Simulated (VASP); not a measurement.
# SiC2N4 (Pn-3m) in VASP: further runs

SiC2N4 is run at these levels: PBEsol; tasks: single point, relaxation of cell and atoms.

Everything below comes from runs of VASP 6.6.1. Logs are shortened: lines on timing, memory, paths and dates and some standing lists are left out, and cuts for length are marked.

### Step 1. The cell of the first run

Symmetry: Pn-3m, No. 224, cubic system. The conventional cell has a = 6.662 Å, b = 6.662 Å, c = 6.662 Å, α = 90.00°, β = 90.00°, γ = 90.00°. Within 2.2 Å of Si (site symmetry -43m) lie 4 N at 1.68 Å. C (site symmetry -3m) has 2 N at 1.21 Å within 1.6 Å. Within 1.6 Å of N (site symmetry 3m) lie 1 C at 1.21 Å.

### Step 2. Single point, PBEsol

The input, INCAR:

```
PREC = Accurate
ENCUT = 520
EDIFF = 1E-6
ISMEAR = 0
SIGMA = 0.1
LREAL = F
LASPH = T
NELM = 60
ALGO = Normal
ISIF = 2
LWAVE = F
LCHARG = F
GGA = PS
NBANDS = 45
```

The input, KPOINTS:

```
Automatic mesh
0
Gamma
  4 4 4
```

The input, POSCAR:

```
SiC2N4
1.0
    6.6622600482      0.0000000000      0.0000000000
    0.0000000000      6.6622600482      0.0000000000
    0.0000000000      0.0000000000      6.6622600482
Si C N
2 4 8
Direct
    0.0000000000      0.0000000000      0.0000000000
    0.5000000000      0.5000000000      0.5000000000
    0.7500000000      0.7500000000      0.7500000000
    0.7500000000      0.2500000000      0.2500000000
    0.2500000000      0.2500000000      0.7500000000
    0.2500000000      0.7500000000      0.2500000000
    0.8544863294      0.8544863294      0.8544863294
    0.6455136706      0.3544863294      0.3544863294
    0.1455136706      0.1455136706      0.8544863294
    0.3544863294      0.6455136706      0.3544863294
    0.8544863294      0.1455136706      0.1455136706
    0.6455136706      0.6455136706      0.6455136706
    0.1455136706      0.8544863294      0.1455136706
    0.3544863294      0.3544863294      0.6455136706
```

Potentials or basis: VASP PAW PBE potentials, release 64 (Si, C, N).

The run is started by

```sh
$ cat potpaw_PBE.64/Si/POTCAR potpaw_PBE.64/C/POTCAR potpaw_PBE.64/N/POTCAR > POTCAR
$ mpirun -np 1 vasp_std > vasp.out
```

OUTCAR:

```text
PREC = Accurate
   ENCUT = 520
   EDIFF = 1E-6
   ISMEAR = 0
   LREAL = F
   LASPH = T
   NELM = 60
   ISIF = 2
   GGA = PS

 ion  position               nearest neighbor table
   1  0.000  0.000  0.000-   7 1.68   9 1.68  11 1.68  13 1.68
   2  0.500  0.500  0.500-   8 1.68  10 1.68  12 1.68  14 1.68
   3  0.750  0.750  0.750-   7 1.21  12 1.21
   4  0.750  0.250  0.250-   8 1.21  11 1.21
   5  0.250  0.250  0.750-   9 1.21  14 1.21
   6  0.250  0.750  0.250-  10 1.21  13 1.21
   7  0.854  0.854  0.854-   3 1.21   1 1.68
   8  0.646  0.354  0.354-   4 1.21   2 1.68
   9  0.146  0.146  0.854-   5 1.21   1 1.68
  10  0.354  0.646  0.354-   6 1.21   2 1.68
  11  0.854  0.146  0.146-   4 1.21   1 1.68
  12  0.646  0.646  0.646-   3 1.21   2 1.68
  13  0.146  0.854  0.146-   6 1.21   1 1.68
  14  0.354  0.354  0.646-   5 1.21   2 1.68

  LATTYP: Found a simple cubic cell.
 ALAT       =     6.6622600482

  Lattice vectors:

 A1 = (   6.6622600482,   0.0000000000,   0.0000000000)
 A2 = (   0.0000000000,   6.6622600482,   0.0000000000)
 A3 = (   0.0000000000,   0.0000000000,   6.6622600482)

Analysis of symmetry for initial positions (statically):
=====================================================================
 Subroutine PRICEL returns:
 Original cell was already a primitive cell.

 Routine SETGRP: Setting up the symmetry group for a
 simple cubic supercell.

 Subroutine GETGRP returns: Found 48 space group operations
 (whereof 24 operations were pure point group operations)
 out of a pool of 48 trial point group operations.

The static configuration has the point symmetry T_d .
 The point group associated with its full space group is O_h .

Analysis of symmetry for dynamics (positions and initial velocities):
=====================================================================
 Subroutine PRICEL returns:
 Original cell was already a primitive cell.

 Routine SETGRP: Setting up the symmetry group for a
 simple cubic supercell.

 Subroutine GETGRP returns: Found 48 space group operations
 (whereof 24 operations were pure point group operations)
 out of a pool of 48 trial point group operations.

The dynamic configuration has the point symmetry T_d .
 The point group associated with its full space group is O_h .

 Subroutine INISYM returns: Found 48 space group operations
 (whereof 24 operations are pure point group operations),
 and found     1 'primitive' translations

----------------------------------------------------------------------------------------

                                     Primitive cell

  volume of cell :     295.7091

  direct lattice vectors                    reciprocal lattice vectors
     6.662260048  0.000000000  0.000000000     0.150099214  0.000000000  0.000000000
     0.000000000  6.662260048  0.000000000     0.000000000  0.150099214  0.000000000
     0.000000000  0.000000000  6.662260048     0.000000000  0.000000000  0.150099214

  length of vectors
     6.662260048  6.662260048  6.662260048     0.150099214  0.150099214  0.150099214

  position of ions in fractional coordinates (direct lattice)
     0.000000000  0.000000000  0.000000000
     0.500000000  0.500000000  0.500000000
     0.750000000  0.750000000  0.750000000
     0.750000000  0.250000000  0.250000000
     0.250000000  0.250000000  0.750000000
     0.250000000  0.750000000  0.250000000
     0.854486329  0.854486329  0.854486329
     0.645513671  0.354486329  0.354486329
     0.145513671  0.145513671  0.854486329
     0.354486329  0.645513671  0.354486329
     0.854486329  0.145513671  0.145513671
     0.645513671  0.645513671  0.645513671
     0.145513671  0.854486329  0.145513671
     0.354486329  0.354486329  0.645513671

  ion indices of the primitive-cell ions
   primitive index   ion index
                 1           1
                 2           2
                 3           3
                 4           4
                 5           5
                 6           6
                 7           7
                 8           8
                 9           9
                10          10
                11          11
                12          12
                13          13
                14          14

----------------------------------------------------------------------------------------

 KPOINTS: Automatic mesh

Automatic generation of k-mesh.
 Grid dimensions read from file:
 generate k-points for:    4    4    4

 Generating k-lattice:

  Cartesian coordinates                     Fractional coordinates (reciprocal lattice)
     0.037524804  0.000000000  0.000000000     0.250000000  0.000000000  0.000000000
     0.000000000  0.037524804  0.000000000     0.000000000  0.250000000  0.000000000
     0.000000000  0.000000000  0.037524804     0.000000000  0.000000000  0.250000000

  Length of vectors
     0.037524804  0.037524804  0.037524804

  Shift w.r.t. Gamma in fractional coordinates (k-lattice)
     0.000000000  0.000000000  0.000000000

 Subroutine IBZKPT returns following result:
 ===========================================

 Found     10 irreducible k-points:

 Following reciprocal coordinates:
            Coordinates               Weight
  0.000000  0.000000  0.000000      1.000000
  0.250000  0.000000  0.000000      6.000000
  0.500000  0.000000  0.000000      3.000000
  0.250000  0.250000  0.000000     12.000000
  0.500000  0.250000  0.000000     12.000000
  0.500000  0.500000  0.000000      3.000000
  0.250000  0.250000  0.250000      8.000000
  0.500000  0.250000  0.250000     12.000000
  0.500000  0.500000  0.250000      6.000000
  0.500000  0.500000  0.500000      1.000000
   k-points           NKPTS =     10   k-points in BZ     NKDIM =     10   number of bands    NBANDS=     45
   number of dos      NEDOS =    301   number of ions     NIONS =     14
   total plane-waves  NPLWV = 125000
   dimension x,y,z NGX =    50 NGY =   50 NGZ =   50
   dimension x,y,z NGXF=   100 NGYF=  100 NGZF=  100
   ions per type =               2   4   8
   NGX,Y,Z   is equivalent  to a cutoff of  12.48, 12.48, 12.48 a.u.
   NGXF,Y,Z  is equivalent  to a cutoff of  24.95, 24.95, 24.95 a.u.
 SYSTEM =  unknown system
   PREC   = accura    normal or accurate (medium, high low for compatibility)
   ISTART =      0    job   : 0-new  1-cont  2-samecut
   ICHARG =      2    charge: 1-file 2-atom 10-const
   ISPIN  =      1    spin polarized calculation?
   LNONCOLLINEAR =      F non collinear calculations
   LSORBIT =      F    spin-orbit coupling
   LASPH  =      T    aspherical Exc in radial PAW
   ENCUT  =  520.0 eV  38.22 Ry    6.18 a.u.  12.39 12.39 12.39*2*pi/ulx,y,z
   NELM   =     60;   NELMIN=  2; NELMDL= -5     # of ELM steps
   EDIFF  = 0.1E-05   stopping-criterion for ELM
   LREAL  =      F    real-space projection
   EDIFFG = 0.1E-04   stopping-criterion for IOM
   NSW    =      0    number of steps for IOM
   IBRION =     -1    ionic relax: 0-MD 1-quasi-New 2-CG
   NFREE  =      0    steps in history (QN), initial steepest desc. (CG)
   ISIF   =      2    stress and relaxation
   ISYM   =      2    0-nonsym 1-usesym 2-fastsym
   POTIM  = 0.5000    time-step for ionic-motion
   TEBEG  =    0.0;   TEEND  =   0.0 temperature during run
   PSTRESS=    0.0 pullay stress
   NELECT =      64.0000    total number of electrons
   NUPDOWN=      -1.0000    fix difference up-down
   EMIN   =  10.00;   EMAX   =-10.00  energy-range for DOS
   EFERMI =   0.00;   METHOD = LEGACY
   ISMEAR =     0;   SIGMA  =   0.10  broadening in eV -4-tet -1-fermi 0-gaus
   EFERMI_NEDOS =   21; number of points for ismear=-14 and -15
   IALGO  =     38    algorithm
   IMIX   =      4    mixing-type and parameters
     AMIX     =   0.40;   BMIX     =  1.00
     AMIX_MAG =   1.60;   BMIX_MAG =  1.00
  volume/ion in A,a.u.               =      21.12       142.54
  Fermi-wavevector in a.u.,A,eV,Ry     =   0.982909  1.857428 13.144722  0.966110
  Thomas-Fermi vector in A             =   2.114027
   LORBIT       =      0    0 simple, 1 ext, 2 COOP (PROOUT), +10 PAW based schemes
   GGA     = PS    functional components
   LHFCALC =     F    Hartree Fock is set to
   AEXX    =    0.0000 exact exchange contribution
   IVDW    =     0    specifies the selected vdW correction
   LEPSILON=     F    determine dielectric tensor
   LRPA    =     F    only Hartree local field effects (RPA)
 non-spin polarized calculation
 Gauss-broadening in eV      SIGMA  =   0.10
  energy-cutoff  :      520.00
  volume of cell :      295.71
 maximum number of plane-waves:      8025
 NGX is ok and might be reduce to    50
   NGX = 25   NGY = 25   NGZ = 25

 number of electron      64.0000031 magnetization

 Free energy of the ion-electron system (eV)
  ---------------------------------------------------
  ext. energy  EPLUGINS =         0.00000000
  ---------------------------------------------------
  free energy    TOTEN  =      -121.75465215 eV

  energy without entropy =     -121.75465215  energy(sigma->0) =     -121.75465215

 E-fermi :  -1.2776     XC(G=0):  -6.3625

 val. band max:       -1.7425241552   @ k =   0.0000   0.0000   0.0000
 cond. band min:       2.4910813137   @ k =   0.2500   0.2500   0.2500
 fundamental gap:      4.2336054690
 Fermi energy:        -1.2775953356

 k-point     1 :       0.0000    0.0000    0.0000
  band No.  band energies     occupation
      1     -20.0178      2.00000
      2     -19.6137      2.00000
      3     -19.6137      2.00000
      4     -19.6137      2.00000
      5     -18.5923      2.00000
      6     -17.8294      2.00000
[... 36 lines left out ...]
     43       5.9189      0.00000
     44       5.9189      0.00000

 k-point     2 :       0.2500    0.0000    0.0000
  band No.  band energies     occupation
      1     -19.9743      2.00000
      2     -19.6983      2.00000
      3     -19.6136      2.00000
      4     -19.6136      2.00000
      5     -18.4615      2.00000
      6     -17.9331      2.00000
[... 36 lines left out ...]
     43       6.2817      0.00000
     44       6.2817      0.00000

 k-point     3 :       0.5000    0.0000    0.0000
  band No.  band energies     occupation
      1     -19.8541      2.00000
      2     -19.8541      2.00000
      3     -19.6135      2.00000
      4     -19.6135      2.00000
      5     -18.1864      2.00000
      6     -18.1864      2.00000
[... 36 lines left out ...]
     43       6.5906      0.00000
     44       6.5969      0.00000

 k-point     4 :       0.2500    0.2500    0.0000
  band No.  band energies     occupation
      1     -19.9408      2.00000
      2     -19.7471      2.00000
      3     -19.6159      2.00000
      4     -19.6143      2.00000
      5     -18.3768      2.00000
      6     -18.0069      2.00000
[... 224 lines left out ...]
     43       5.6944      0.00000
     44       6.0320      0.00000

 k-point     9 :       0.5000    0.5000    0.2500
  band No.  band energies     occupation
      1     -19.9634      2.00000
      2     -19.6999      2.00000
      3     -19.6180      2.00000
      4     -19.6180      2.00000
      5     -18.4641      2.00000
      6     -17.9331      2.00000
[... 36 lines left out ...]
     43       5.3209      0.00000
     44       5.4639      0.00000

 k-point    10 :       0.5000    0.5000    0.5000
  band No.  band energies     occupation
      1     -20.0043      2.00000
      2     -19.6180      2.00000
      3     -19.6180      2.00000
      4     -19.6180      2.00000
      5     -18.5957      2.00000
      6     -17.8293      2.00000
[... 36 lines left out ...]
     43       5.7826      0.00000
     44       5.7826      0.00000
 [bands above 44 left out]

------------------------ aborting loop because EDIFF is reached ----------------------------------------

  FORCE on cell =-STRESS in cart. coord.  units (eV):
  Direction    XX          YY          ZZ          XY          YZ          ZX
  --------------------------------------------------------------------------------------
  -------------------------------------------------------------------------------------
  Total        0.9169896      0.9169896      0.9169896      0.0000000      0.0000000      0.0000000
  in kB        4.9683279      4.9683279      4.9683279      0.0000000      0.0000000      0.0000000
  external PRESSURE =       4.9683279 kB  Pullay stress =       0.0000000 kB

 VOLUME and BASIS-vectors are now :
 -----------------------------------------------------------------------------
  energy-cutoff  :      520.00
  volume of cell :      295.71
      direct lattice vectors                 reciprocal lattice vectors
     6.662260048  0.000000000  0.000000000     0.150099214  0.000000000  0.000000000
     0.000000000  6.662260048  0.000000000     0.000000000  0.150099214  0.000000000
     0.000000000  0.000000000  6.662260048     0.000000000  0.000000000  0.150099214

 POSITION                                       TOTAL-FORCE (eV/Angst)
 -----------------------------------------------------------------------------------
      0.00000      0.00000      0.00000         0.000000     -0.000000     -0.000000
      3.33113      3.33113      3.33113         0.000000      0.000000     -0.000000
      4.99670      4.99670      4.99670         0.000000      0.000000     -0.000000
      4.99670      1.66557      1.66557         0.000000     -0.000000     -0.000000
      1.66557      1.66557      4.99670         0.000000      0.000000     -0.000000
      1.66557      4.99670      1.66557         0.000000      0.000000     -0.000000
      5.69281      5.69281      5.69281         0.106560      0.106560      0.106560
      4.30058      2.36168      2.36168        -0.106560      0.106560      0.106560
      0.96945      0.96945      5.69281        -0.106560     -0.106560      0.106560
      2.36168      4.30058      2.36168         0.106560     -0.106560      0.106560
      5.69281      0.96945      0.96945         0.106560     -0.106560     -0.106560
      4.30058      4.30058      4.30058        -0.106560     -0.106560     -0.106560
      0.96945      5.69281      0.96945        -0.106560      0.106560     -0.106560
      2.36168      2.36168      4.30058         0.106560      0.106560     -0.106560
 -----------------------------------------------------------------------------------
    total drift:                                0.000000     -0.000000      0.000000

  FREE ENERGIE OF THE ION-ELECTRON SYSTEM (eV)
  ---------------------------------------------------
  free  energy   TOTEN  =      -121.7546521524 eV

  energy  without entropy=     -121.7546521524  energy(sigma->0) =     -121.75465215
```

It took 1.9 min on 1 thread of Intel Xeon 8259CL, shared host; peak memory 0.36 GiB.

Results:

```yaml
Free_energy: -121.7547 eV
Pressure: 0.5 GPa
Largest_force: 0.185 eV/Å
Band_gap_on_the_k_mesh: 4.23 eV (least direct gap 4.24 eV)
```

Forces on the atoms (eV/Å):
```
Si   0.000  0.000  0.000
Si   0.000  0.000  0.000
C    0.000  0.000  0.000
C    0.000  0.000  0.000
C    0.000  0.000  0.000
C    0.000  0.000  0.000
N    0.107  0.107  0.107
N   -0.107  0.107  0.107
N   -0.107 -0.107  0.107
N    0.107 -0.107  0.107
N    0.107 -0.107 -0.107
N   -0.107 -0.107 -0.107
N   -0.107  0.107 -0.107
N    0.107  0.107 -0.107
```

Caveat: the PAW data sets were made with another functional, which shifts forces and pressure a little. A k mesh can miss the band edges.

### Step 3. Relaxation of cell and atoms, PBEsol

This run uses another cell than the first one, of 16.93 Å³/atom.

The input, INCAR:

```
SYSTEM = SiC2N4
PREC = Accurate
ENCUT = 600
EDIFF = 1E-6
ISMEAR = 0
SIGMA = 0.1
LREAL = .False.
LASPH = .True.
NELM = 60
ALGO = Normal
ISIF = 3
LWAVE = .False.
LCHARG = .False.
GGA = PS
IBRION = 2
NSW = 100
EDIFFG = -0.05
```

The input, KPOINTS:

```
regular mesh
0
Gamma
  4 4 4
  0 0 0
```

The input, POSCAR:

```
SiC2N4
1.0
    6.1885000000      0.0000000000      0.0000000000
    0.0000000000      6.1885000000      0.0000000000
    0.0000000000      0.0000000000      6.1885000000
Si C N
2 4 8
Direct
    0.0000000000      0.0000000000      0.0000000000
    0.5000000000      0.5000000000      0.5000000000
    0.7500000000      0.7500000000      0.7500000000
    0.7500000000      0.2500000000      0.2500000000
    0.2500000000      0.2500000000      0.7500000000
    0.2500000000      0.7500000000      0.2500000000
    0.8530000000      0.8530000000      0.8530000000
    0.6470000000      0.3530000000      0.3530000000
    0.1470000000      0.1470000000      0.8530000000
    0.3530000000      0.6470000000      0.3530000000
    0.8530000000      0.1470000000      0.1470000000
    0.6470000000      0.6470000000      0.6470000000
    0.1470000000      0.8530000000      0.1470000000
    0.3530000000      0.3530000000      0.6470000000
```

Potentials or basis: VASP PAW PBE potentials, release 64 (Si, C, N).

The run is started by

```sh
$ cat potpaw_PBE.64/Si/POTCAR potpaw_PBE.64/C/POTCAR potpaw_PBE.64/N/POTCAR > POTCAR
$ mpirun -np 1 vasp_std > vasp.out
```

It took 23 min on 1 thread of Intel Xeon 8259CL, shared host; peak memory 0.39 GiB.

It converged, with:

```
Free energy                           : -121.7318 eV
Relaxed volume                        : 21.19 Å³/atom
Relaxed cell                          : a = 6.669 Å, b = 6.669 Å, c = 6.669 Å, α = 90.00°, β = 90.00°, γ = 90.00°
Space group after relaxing (to 0.1 Å) : Pn-3m (No. 224)
Pressure after relaxing               : 0.0 GPa
Largest force after relaxing          : 0.036 eV/Å
Band gap on the k mesh                : 4.22 eV (least direct gap 4.23 eV)
```

Forces on the atoms (eV/Å):
```
Si   0.000  0.000  0.000
Si   0.000  0.000  0.000
C    0.000  0.000  0.000
C    0.000  0.000  0.000
C    0.000  0.000  0.000
C    0.000  0.000  0.000
N    0.021  0.021  0.021
N   -0.021  0.021  0.021
N   -0.021 -0.021  0.021
N    0.021 -0.021  0.021
N    0.021 -0.021 -0.021
N   -0.021 -0.021 -0.021
N   -0.021  0.021 -0.021
N    0.021  0.021 -0.021
```

Final structure:
```yaml
crystal:
  lattice:
    - [6.66950, 0.00000, 0.00000]
    - [0.00000, 6.66950, 0.00000]
    - [0.00000, 0.00000, 6.66950]
  atoms:
    - { symbol: Si, position: [0.00000, 0.00000, 0.00000] }
    - { symbol: Si, position: [0.50000, 0.50000, 0.50000] }
    - { symbol: C, position: [0.75000, 0.75000, 0.75000] }
    - { symbol: C, position: [0.75000, 0.25000, 0.25000] }
    - { symbol: C, position: [0.25000, 0.25000, 0.75000] }
    - { symbol: C, position: [0.25000, 0.75000, 0.25000] }
    - { symbol: N, position: [0.85454, 0.85454, 0.85454] }
    - { symbol: N, position: [0.64546, 0.35454, 0.35454] }
    - { symbol: N, position: [0.14546, 0.14546, 0.85454] }
    - { symbol: N, position: [0.35454, 0.64546, 0.35454] }
    - { symbol: N, position: [0.85454, 0.14546, 0.14546] }
    - { symbol: N, position: [0.64546, 0.64546, 0.64546] }
    - { symbol: N, position: [0.14546, 0.85454, 0.14546] }
    - { symbol: N, position: [0.35454, 0.35454, 0.64546] }
```

Levels at points of the mesh, in eV from the valence-band top:
| k point | band 29 | band 30 | band 31 | band 32 | band 33 | band 34 | band 35 | band 36 |
| --- | --- | --- | --- | --- | --- | --- | --- | --- |
| (0.00, 0.00, 0.00) | -1.53 | 0.00 | 0.00 | 0.00 | 4.38 | 4.38 | 4.38 | 4.59 |
| (0.50, 0.00, 0.00) | -0.78 | -0.78 | -0.49 | -0.49 | 4.72 | 4.72 | 4.97 | 4.97 |
| (0.50, 0.50, 0.00) | -0.81 | -0.81 | -0.50 | -0.50 | 4.77 | 4.77 | 4.87 | 4.87 |
| (0.50, 0.50, 0.50) | -1.55 | -0.02 | -0.02 | -0.02 | 4.27 | 4.27 | 4.27 | 5.40 |

Caveat: the volume moved by over 15 % at a fixed basis, so the end points are rough; the PAW data sets were made with another functional, which shifts forces and pressure a little; the relaxation stopped at a loose force limit of 0.05 eV/Å, so its end isn't a converged minimum. Zero-point motion and thermal expansion aren't in these numbers.
